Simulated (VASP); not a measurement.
# LuHg: equation of state with PBE

LuHg:

```
Hg Lu
1.0
     3.60700    0.00000    0.00000
     0.00000    3.60700    0.00000
     0.00000    0.00000    3.60700
Hg Lu
1 1
Direct
  0.00000 0.00000 0.00000
  0.50000 0.50000 0.50000
```

```yaml
Program: VASP 6.6.1
Task: equation of state
Functional: PBE
Potentials_or_basis: VASP PAW PBE potentials, release 64 (Hg, Lu)
Cutoff: 520 eV
k_mesh: 7 × 7 × 7
Occupations: fermi-dirac, width 0.05 eV
Spin: no spin polarisation
```

```yaml
Equilibrium_volume: 24.44 Å³/atom
Bulk_modulus: 72 GPa
Pressure_derivative_of_the_bulk_modulus: 4.5
```

Energy against volume, from the lowest point:
| volume (Å³/atom) | energy (meV/atom) |
| --- | --- |
| 22.056 | 62.88 |
| 22.526 | 39.06 |
| 22.995 | 21.45 |
| 23.464 | 9.45 |
| 23.934 | 2.47 |
| 24.403 | 0.00 |
| 24.872 | 1.61 |

All runs of the series together: 2.7 min on 1 thread of Intel(R) Xeon(R) Platinum 8488C (Sapphire Rapids), with other jobs on the host.

Spin-orbit coupling is left out, which matters for the levels of Hg, Lu. Zero-point motion and thermal expansion aren't in these numbers.
